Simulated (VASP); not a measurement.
# Bismuth with PBEsol: from relaxation to properties

What structure and properties does PBEsol give Bismuth, and how near are they to the measured ones? The steps: relaxing cell and atoms (PBEsol), second relaxation, single point with fields (PBEsol), bands along the symmetry lines (PBEsol), density of states (PBEsol), vibrations at Γ (PBEsol) and band structure (PBEsol + SOC). The start is a cell from a database of measured crystal structures.

Program: VASP 6.6.1. Level of theory: PBEsol; plane waves and PAW (Bi_d), in the first sound run; inputs show where later runs differ. Results are calculated unless marked as measured.

The experiments to compare with:

“The Crystalline Structure of Thin Bismuth Layers Grown on Silicon (111) Substrates” (2022, pmc:9323643) quotes from earlier work for Bi, rhombohedral (rhombohedral powder, earlier literature): Raman mode (Eg) 69 cm⁻¹ [literature value for powder, quoted for comparison]; Raman mode (A1g) 94.5 cm⁻¹ [literature value for powder, quoted for comparison; the paper's table prints 94].

## 1. Starting point

Before any relaxation, the start is as follows. Symmetry: R-3m, No. 166, trigonal system. Conventional cell: a = 4.546 Å, b = 4.546 Å, c = 11.862 Å, α = 90.00°, β = 90.00°, γ = 120.00°. Bi has 3 Bi at 3.07 Å nearest.

## 2. Relaxing cell and atoms (PBEsol)

The start need not lie at this functional's minimum. ISIF = 3 frees volume, shape and positions, and EDIFFG sets the threshold on forces and stress at which the search stops. PBEsol restores the gradient expansion of exchange and is tuned for the cells of solids.

Contents of INCAR:

```
SYSTEM = Bi
PREC = Accurate
ENCUT = 400
EDIFF = 1E-06
NELM = 100
ISMEAR = 1
SIGMA = 0.2
LREAL = .FALSE.
ALGO = Normal
GGA = PS
NBANDS = 21
LORBIT = 11
LWAVE = .FALSE.
LCHARG = .FALSE.
KPAR = 2
IBRION = 2
NSW = 60
ISIF = 3
EDIFFG = -0.01
```

Contents of POSCAR:

```
Bi
1.0
    2.2730000000      1.3123171619      3.9540000000
   -2.2730000000      1.3123171619      3.9540000000
    0.0000000000     -2.6246343237      3.9540000000
Bi
2
Direct
    0.2338900000      0.2338900000      0.2338900000
    0.7661100000      0.7661100000      0.7661100000
```

Contents of KPOINTS:

```
Automatic mesh
0
Gamma
6 6 6
0 0 0
```

Potentials, in the order of the species: Bi_d (PBE family, release 64).

Run with:

```bash
mpirun -np 2 vasp_std
```

Output:

```text
[banner, memory and clock lines left out]
running    2 mpi-ranks, on    1 nodes
 distrk:  each k-point on    1 cores,    2 groups
 distr:  one band on    1 cores,    1 groups

 POSCAR found type information on POSCAR Bi
 POSCAR found :  1 types and       2 ions
|                                                                             |
|               ----> ADVICE to this user running VASP <----                  |
|                                                                             |
|     You enforced a specific xc type in the INCAR file but a different       |
|     [... a line on the potential file left out ...]
|     I HOPE YOU KNOW WHAT YOU ARE DOING!                                     |
|                                                                             |

 LDA part: xc-table for (Slater+PW92), standard interpolation
 POSCAR, INCAR and KPOINTS ok, starting setup
 FFT: planning ... GRIDC
 FFT: planning ... GRID_SOFT
 FFT: planning ... GRID
 WAVECAR not read
 entering main loop
       N       E                     dE             d eps       ncg     rms          rms(c)
DAV:   1     0.277871027223E+03    0.27787E+03   -0.14393E+04  1360   0.146E+03
DAV:   2     0.145755727784E+02   -0.26330E+03   -0.25790E+03  1384   0.398E+02
DAV:   3    -0.786046161440E+01   -0.22436E+02   -0.22149E+02  1597   0.138E+02
DAV:   4    -0.860707475307E+01   -0.74661E+00   -0.74606E+00  1622   0.282E+01
DAV:   5    -0.863860746169E+01   -0.31533E-01   -0.31532E-01  1907   0.500E+00    0.107E+00
DAV:   6    -0.862613764604E+01    0.12470E-01   -0.20505E-02  1717   0.166E+00    0.627E-01
DAV:   7    -0.862124357428E+01    0.48941E-02   -0.14515E-02  1666   0.138E+00    0.120E-01
DAV:   8    -0.862123535748E+01    0.82168E-05   -0.16496E-03  1534   0.484E-01    0.203E-02
DAV:   9    -0.862124686452E+01   -0.11507E-04   -0.68571E-05  2052   0.633E-02    0.975E-03
DAV:  10    -0.862124569764E+01    0.11669E-05   -0.40752E-06  1283   0.198E-02    0.216E-03
DAV:  11    -0.862124586536E+01   -0.16773E-06   -0.48904E-07   992   0.767E-03
   1 F= -.86212459E+01 E0= -.86210370E+01  d E =-.862125E+01
 curvature:   0.00 expect dE= 0.000E+00 dE for cont linesearch  0.000E+00
 trial: gam= 0.00000 g(F)=  0.544E-04 g(S)=  0.877E-02 ort = 0.000E+00 (trialstep = 0.100E+01)
 search vector abs. value=  0.882E-02
 bond charge predicted
       N       E                     dE             d eps       ncg     rms          rms(c)
DAV:   1    -0.885684060979E+01   -0.23559E+00   -0.61478E+00  1544   0.361E+01    0.252E+00
DAV:   2    -0.865817797796E+01    0.19866E+00   -0.37027E-01  1564   0.922E+00    0.102E+00
DAV:   3    -0.862275663594E+01    0.35421E-01   -0.15233E-01  1792   0.545E+00    0.108E-01
DAV:   4    -0.862299338182E+01   -0.23675E-03   -0.37898E-03  1444   0.581E-01    0.537E-02
DAV:   5    -0.862322599428E+01   -0.23261E-03   -0.90617E-04  1608   0.267E-01    0.353E-02
DAV:   6    -0.862322235086E+01    0.36434E-05   -0.58767E-05  1556   0.863E-02    0.482E-03
DAV:   7    -0.862322170416E+01    0.64669E-06   -0.93852E-06  1624   0.286E-02
   2 F= -.86232217E+01 E0= -.86230099E+01  d E =-.197584E-02
[... from here on, the cycles between the ionic steps are left out ...]
   3 F= -.86241046E+01 E0= -.86238952E+01  d E =-.285878E-02
   4 F= -.86246727E+01 E0= -.86244809E+01  d E =-.568058E-03
   5 F= -.86250542E+01 E0= -.86248928E+01  d E =-.949549E-03
   6 F= -.86250595E+01 E0= -.86249018E+01  d E =-.954835E-03
   7 F= -.86250599E+01 E0= -.86249035E+01  d E =-.955249E-03
   8 F= -.86250960E+01 E0= -.86249398E+01  d E =-.361030E-04
   9 F= -.86250960E+01 E0= -.86249390E+01  d E =-.361460E-04
  10 F= -.86251073E+01 E0= -.86249508E+01  d E =-.473641E-04
  11 F= -.86251055E+01 E0= -.86249492E+01  d E =-.455552E-04
 curvature:  -2.05 expect dE=-0.111E-03 dE for cont linesearch -0.886E-06
 trial: gam= 1.31743 g(F)=  0.699E-07 g(S)=  0.542E-04 ort = 0.414E-05 (trialstep = 0.414E+00)
 search vector abs. value=  0.134E-03
 bond charge predicted
       N       E                     dE             d eps       ncg     rms          rms(c)
DAV:   1    -0.862534292708E+01   -0.23776E-03   -0.75996E-03  1584   0.106E+00    0.768E-02
DAV:   2    -0.862517084060E+01    0.17209E-03   -0.40886E-04  1549   0.319E-01    0.379E-02
DAV:   3    -0.862511972771E+01    0.51113E-04   -0.16830E-04  1835   0.198E-01    0.825E-03
DAV:   4    -0.862512093804E+01   -0.12103E-05   -0.19703E-05  1535   0.477E-02    0.269E-03
DAV:   5    -0.862512102975E+01   -0.91713E-07   -0.11263E-06   717   0.174E-02
  12 F= -.86251210E+01 E0= -.86249638E+01  d E =-.155778E-04
 trial-energy change:   -0.000016  1 .order   -0.000019   -0.000025   -0.000013
 step:   0.8401(harm=  0.8401)  dis= 0.00028  next Energy=    -8.625131 (dE=-0.251E-04)
 reached required accuracy - stopping structural energy minimisation
```

Wall time 81 s (2 MPI ranks of AMD EPYC 7R13 (Zen 3), shared host); peak memory 0.33 GiB.

The logs omit lines about the potential files and the build; timing stands in the text.

OUTCAR, selected parts (step 2):

```text
ion  position               nearest neighbor table
   1  0.234  0.234  0.234-   2 3.07   2 3.07   2 3.07   2 3.53   2 3.53   2 3.53
   2  0.766  0.766  0.766-   1 3.07   1 3.07   1 3.07   1 3.53   1 3.53   1 3.53

  LATTYP: Found a trigonal (rhomboedric) cell.
 ALAT       =     4.7458214603
 COS(alpha) =     0.5412183115

 Subroutine GETGRP returns: Found 12 space group operations
 (whereof 12 operations were pure point group operations)

The static configuration has the point symmetry D_3d.

 Found     32 irreducible k-points:

   k-points           NKPTS =     32   k-points in BZ     NKDIM =     32   number of bands    NBANDS=     21

   dimension x,y,z NGX =    32 NGY =   32 NGZ =   32
   dimension x,y,z NGXF=    64 NGYF=   64 NGZF=   64

   ENCUT  =  400.0 eV  29.40 Ry    5.42 a.u.   7.74  7.74  7.74*2*pi/ulx,y,z

   NELECT =      30.0000    total number of electrons

 k-points in reciprocal lattice and weights: Automatic mesh
   0.00000000  0.00000000  0.00000000       0.005
   0.16666667  0.00000000  0.00000000       0.028
   0.33333333 -0.00000000  0.00000000       0.028
   0.50000000  0.00000000  0.00000000       0.014
   0.16666667  0.16666667  0.00000000       0.028
   0.33333333  0.16666667  0.00000000       0.056
   0.50000000  0.16666667  0.00000000       0.056
  -0.33333333  0.16666667  0.00000000       0.056
  -0.16666667  0.16666667  0.00000000       0.028
[...]
-0.33333333  0.50000000  0.33333333       0.028
   0.50000000  0.50000000  0.50000000       0.005

 average (electrostatic) potential at core
       1-104.2034       2-104.2034

 E-fermi :   6.2684

 k-point     1 :       0.0000    0.0000    0.0000
  band No.  band energies     occupation
    ...
     11      -6.8545      2.00000
     12      -1.0943      2.00000
     13       4.7933      2.00000
     14       5.1236      2.00000
     15       5.1236      2.00000
     16       8.9278     -0.00000
     17       9.3401     -0.00000
     18       9.3401     -0.00000
     19      11.8909      0.00000
     20      12.0882      0.00000
    ...

 k-point     2 :       0.1667    0.0000    0.0000
  band No.  band energies     occupation
    ...
     11      -6.5896      2.00000
     12      -1.6929      2.00000
     13       4.8944      2.00000
     14       5.1134      2.00000
     15       5.1575      2.00000
     16       8.1898     -0.00000
     17       8.5679     -0.00000
     18       8.7303     -0.00000
     19      11.3063      0.00000
     20      11.9355      0.00000
    ...

 k-point     3 :       0.3333   -0.0000    0.0000
  band No.  band energies     occupation
    ...
     11      -5.8219      2.00000
     12      -3.0451      2.00000
     13       4.9470      2.00000
     14       5.1459      2.00000
     15       5.5030      2.00000
     16       6.8430     -0.00037
     17       7.4718     -0.00000
     18       7.7316     -0.00000
     19      12.1559      0.00000
     20      13.2235      0.00000
    ...

  Total       -0.0073145     -0.0073145     -0.0183282      0.0000000     -0.0000000      0.0000000
  in kB       -0.1689864     -0.1689864     -0.4234328      0.0000000     -0.0000000      0.0000000
  external PRESSURE =      -0.2538019 kB  Pullay stress =       0.0000000 kB

  energy-cutoff  :      400.00
  volume of cell :       69.35
      direct lattice vectors                 reciprocal lattice vectors
     2.257865691  1.303579365  3.926983511     0.221448070  0.127853103  0.084882794
    -2.257865691  1.303579365  3.926983511    -0.221448070  0.127853103  0.084882794
    -0.000000000 -2.607158729  3.926983511     0.000000000 -0.255706206  0.084882794

 POSITION                                       TOTAL-FORCE (eV/Angst)
 -----------------------------------------------------------------------------------
     -0.00000      0.00000      2.76802         0.000000     -0.000000     -0.001164
     -0.00000      0.00000      9.01293        -0.000000      0.000000      0.001164
 -----------------------------------------------------------------------------------
    total drift:                                0.000000      0.000000     -0.000000

  FREE ENERGIE OF THE ION-ELECTRON SYSTEM (eV)
  ---------------------------------------------------
  free  energy   TOTEN  =        -8.6251210298 eV

  energy  without entropy=       -8.6246494331  energy(sigma->0) =       -8.62496383

 reached required accuracy - stopping structural energy minimisation

 total charge
# of ion       s       p       d       tot
------------------------------------------
    1        1.525   1.359   9.914  12.798
    2        1.525   1.359   9.914  12.798
--------------------------------------------------
tot          3.050   2.718  19.828  25.596

[... 3 further parts left out ...]
```

CONTCAR:

```
Bi
   1.00000000000000
     2.2578656910481092    1.3035793645522040    3.9269835105187894
    -2.2578656910481092    1.3035793645522040    3.9269835105187894
    -0.0000000000000000   -2.6071587290057572    3.9269835105190154
  Bi
     2
Direct
     0.2349569256583281    0.2349569256583281    0.2349569256583281
     0.7650430743416721    0.7650430743416721    0.7650430743416721
```

The k-mesh is coarse for a metal. The PAW data sets were made with PBE, which is usual practice but a small mismatch for other functionals. The run keeps the 12 symmetry operations of its start, so it cannot find a distortion of lower symmetry.

Step by step:

| step | energy less that of the first step (eV) | largest force (eV/Å) | pressure (GPa) | volume (Å³) |
| --- | --- | --- | --- | --- |
| 1 | 0.0000 | 0.0238 | -0.78 | 70.77 |
| 2 | -0.0020 | 0.1222 | 0.51 | 69.01 |
| 3 | -0.0029 | 0.0880 | 0.02 | 69.63 |
| 4 | -0.0034 | 0.0548 | 0.02 | 69.53 |
| 5 | -0.0038 | 0.0084 | 0.01 | 69.38 |
| 6 | -0.0038 | 0.0013 | -0.02 | 69.37 |
| 7 | -0.0038 | 0.0008 | 0.01 | 69.36 |
| 8 | -0.0038 | 0.0032 | 0.00 | 69.38 |
| 9 | -0.0038 | 0.0064 | -0.08 | 69.43 |
| 10 | -0.0039 | 0.0017 | -0.08 | 69.41 |
| 11 | -0.0039 | 0.0009 | -0.06 | 69.40 |
| 12 | -0.0039 | 0.0012 | -0.03 | 69.35 |

| conventional cell, symmetrised | before | after | change |
| --- | --- | --- | --- |
| a (Å) | 4.546 | 4.516 | -0.7 % |
| b (Å) | 4.546 | 4.516 | -0.7 % |
| c (Å) | 11.862 | 11.781 | -0.7 % |
| volume (Å³/atom) | 35.38 | 34.67 | -2.0 % |

The atoms that moved most (Å, as changes of fractional coordinates times the final cell):

| atom | dx | dy | dz | length |
| --- | --- | --- | --- | --- |
| Bi1 | 0.000 | 0.000 | 0.013 | 0.013 |
| Bi2 | 0.000 | 0.000 | -0.013 | 0.013 |

The relaxed structure:

```
Bi
1.0
     2.25787    1.30358    3.92698
    -2.25787    1.30358    3.92698
     0.00000   -2.60716    3.92698
Bi
2
Direct
  0.23496 0.23496 0.23496
  0.76504 0.76504 0.76504
```

Numbers from this step:

- electrons: 30
- bands: 21
- irreducible k-points: 32
- symmetry operations: 12
- free energy (TOTEN): -8.625 eV
- energy at zero smearing: -8.625 eV
- Fermi energy: 6.268 eV
- pressure: -0.02538 GPa
- metallic: yes
- SCF cycles over all ionic steps: 71

It ends with a largest force of 0.001 eV/Å and a pressure of -0.03 GPa. The volume lies -2.0 % from that of the database's start, which holds the thermal and zero-point expansion of its experiment.

## 3. Second relaxation

A relaxation keeps the plane waves of the cell it began with, so it is repeated from the new cell, on a basis made for it.

INCAR is that of step 2.

Contents of POSCAR:

```
Bi
1.0
    2.2578656910      1.3035793646      3.9269835105
   -2.2578656910      1.3035793646      3.9269835105
    0.0000000000     -2.6071587290      3.9269835105
Bi
2
Direct
    0.2349569257      0.2349569257      0.2349569257
    0.7650430743      0.7650430743      0.7650430743
```

KPOINTS is that of step 2.

Run with:

```bash
mpirun -np 2 vasp_std
```

Output:

```text
[banner, memory and clock lines left out]
running    2 mpi-ranks, on    1 nodes
 distrk:  each k-point on    1 cores,    2 groups
 distr:  one band on    1 cores,    1 groups

 POSCAR found type information on POSCAR Bi
 POSCAR found :  1 types and       2 ions
 [... a notice as in an earlier step ...]

 LDA part: xc-table for (Slater+PW92), standard interpolation
 POSCAR, INCAR and KPOINTS ok, starting setup
 FFT: planning ... GRIDC
 FFT: planning ... GRID_SOFT
 FFT: planning ... GRID
 WAVECAR not read
 entering main loop
       N       E                     dE             d eps       ncg     rms          rms(c)
DAV:   1     0.278069543856E+03    0.27807E+03   -0.14394E+04  1357   0.147E+03
DAV:   2     0.138497056018E+02   -0.26422E+03   -0.25878E+03  1384   0.401E+02
DAV:   3    -0.790321011268E+01   -0.21753E+02   -0.21541E+02  1569   0.136E+02
DAV:   4    -0.861340101331E+01   -0.71019E+00   -0.70970E+00  1614   0.276E+01
DAV:   5    -0.864203788230E+01   -0.28637E-01   -0.28636E-01  1897   0.477E+00    0.108E+00
DAV:   6    -0.862937277243E+01    0.12665E-01   -0.21072E-02  1716   0.164E+00    0.626E-01
DAV:   7    -0.862433253435E+01    0.50402E-02   -0.14455E-02  1662   0.139E+00    0.119E-01
DAV:   8    -0.862432345635E+01    0.90780E-05   -0.17089E-03  1549   0.486E-01    0.202E-02
DAV:   9    -0.862433524353E+01   -0.11787E-04   -0.72689E-05  2023   0.657E-02    0.112E-02
DAV:  10    -0.862433379718E+01    0.14464E-05   -0.46611E-06  1311   0.196E-02    0.209E-03
DAV:  11    -0.862433396515E+01   -0.16797E-06   -0.46363E-07   977   0.720E-03
   1 F= -.86243340E+01 E0= -.86241768E+01  d E =-.862433E+01
 curvature:   0.00 expect dE= 0.000E+00 dE for cont linesearch  0.000E+00
 trial: gam= 0.00000 g(F)=  0.790E-08 g(S)=  0.334E-04 ort = 0.000E+00 (trialstep = 0.100E+01)
 search vector abs. value=  0.334E-04
 bond charge predicted
       N       E                     dE             d eps       ncg     rms          rms(c)
DAV:   1    -0.862518301369E+01   -0.84922E-03   -0.22847E-02  1574   0.225E+00    0.151E-01
DAV:   2    -0.862446717689E+01    0.71584E-03   -0.13276E-03  1584   0.554E-01    0.618E-02
DAV:   3    -0.862433496958E+01    0.13221E-03   -0.56997E-04  1807   0.332E-01    0.727E-03
DAV:   4    -0.862433728855E+01   -0.23190E-05   -0.15132E-05  1494   0.385E-02    0.329E-03
DAV:   5    -0.862433971464E+01   -0.24261E-05   -0.37966E-06  1351   0.209E-02    0.239E-03
DAV:   6    -0.862433957149E+01    0.14315E-06   -0.40049E-07   797   0.103E-02
   2 F= -.86243396E+01 E0= -.86241811E+01  d E =-.560634E-05
 trial-energy change:   -0.000006  1 .order   -0.000006   -0.000033    0.000021
 step:   0.6141(harm=  0.6141)  dis= 0.00001  next Energy=    -8.624344 (dE=-0.103E-04)
 reached required accuracy - stopping structural energy minimisation
```

The job ended after 18 s (2 MPI ranks; peak memory 0.32 GiB; 36 s of CPU time).

OUTCAR, selected parts (step 3):

```text
  LATTYP: Found a trigonal (rhomboedric) cell.
 ALAT       =     4.7136478581
 COS(alpha) =     0.5411064693

The static configuration has the point symmetry D_3d.

 Found     32 irreducible k-points:

   ENCUT  =  400.0 eV  29.40 Ry    5.42 a.u.   7.69  7.69  7.69*2*pi/ulx,y,z

   NELECT =      30.0000    total number of electrons

 E-fermi :   6.2865

 k-point     1 :       0.0000    0.0000    0.0000
  band No.  band energies     occupation
    ...
     11      -6.8471      2.00000
     12      -1.0704      2.00000
     13       4.8093      2.00000
     14       5.1380      2.00000
     15       5.1380      2.00000
     16       8.9474     -0.00000
     17       9.3611     -0.00000
     18       9.3611     -0.00000
     19      11.9098      0.00000
     20      12.1052      0.00000
    ...

 k-point     2 :       0.1667    0.0000   -0.0000
  band No.  band energies     occupation
    ...
     11      -6.5817      2.00000
     12      -1.6718      2.00000
     13       4.9102      2.00000
     14       5.1280      2.00000
     15       5.1738      2.00000
     16       8.2100     -0.00000
     17       8.5872     -0.00000
     18       8.7501     -0.00000
     19      11.3222      0.00000
     20      11.9544      0.00000
    ...

  Total        0.0183715      0.0183715      0.0079140      0.0000000      0.0000000      0.0000000
  in kB        0.4250763      0.4250763      0.1831115      0.0000000      0.0000000      0.0000000
  external PRESSURE =       0.3444214 kB  Pullay stress =       0.0000000 kB

  energy-cutoff  :      400.00
  volume of cell :       69.25
      direct lattice vectors                 reciprocal lattice vectors
     2.256914855  1.303030399  3.924347671     0.221541366  0.127906967  0.084939807
    -2.256914855  1.303030399  3.924347671    -0.221541366  0.127906967  0.084939807
     0.000000000 -2.606060798  3.924347671     0.000000000 -0.255813935  0.084939807

 POSITION                                       TOTAL-FORCE (eV/Angst)
 -----------------------------------------------------------------------------------
      0.00000      0.00000      2.76614         0.000000      0.000000      0.007101
      0.00000      0.00000      9.00690         0.000000     -0.000000     -0.007101
 -----------------------------------------------------------------------------------
    total drift:                                0.000000      0.000000     -0.000000

  FREE ENERGIE OF THE ION-ELECTRON SYSTEM (eV)
  ---------------------------------------------------
  free  energy   TOTEN  =        -8.6243395715 eV

  energy  without entropy=       -8.6238640211  energy(sigma->0) =       -8.62418105

 total charge
# of ion       s       p       d       tot
------------------------------------------
    1        1.525   1.360   9.914  12.799
    2        1.525   1.360   9.914  12.799
--------------------------------------------------
tot          3.049   2.720  19.828  25.598

[... 4 parts as in an earlier step ...]

[... 7 further parts left out ...]
```

CONTCAR:

```
Bi
   1.00000000000000
     2.2569148545636484    1.3030303989273930    3.9243476709619021
    -2.2569148545636484    1.3030303989273930    3.9243476709619021
     0.0000000000000000   -2.6060607976550045    3.9243476709619465
  Bi
     2
Direct
     0.2349557539039184    0.2349557539039184    0.2349557539039184
     0.7650442460960816    0.7650442460960816    0.7650442460960816
```

Little changed from the start: no atom moved by 0.005 Å and no cell edge by 0.1 %.

Numbers from this step:

| Item | Value |
| --- | --- |
| free energy (TOTEN) | -8.624 eV |
| energy at zero smearing | -8.624 eV |
| Fermi energy | 6.287 eV |
| pressure | 0.03444 GPa |
| SCF cycles over all ionic steps | 17 |

It ends with a largest force of 0.007 eV/Å and a pressure of 0.03 GPa.

(Continued in part 2 of 4.)

[Lines on the potential files, build, host, timing and source positions are cut from VASP's logs without a mark.]

[Logs are printed without paths, hosts, clocks, repeated set-up lines and the standing remarks that a program may print on its own settings, such as how far it seeks lower states.]

[Hosts, paths, dates, database ids (printed as entryN), source tags and the programs' standing remarks are cut or masked in the printed files.]

[A measured line is paired with the nearest computed mode of its activity, which favours agreement.]

[In band tables of VASP the shares of atoms and orbitals are scaled to a sum of 1 inside the atoms' spheres.]
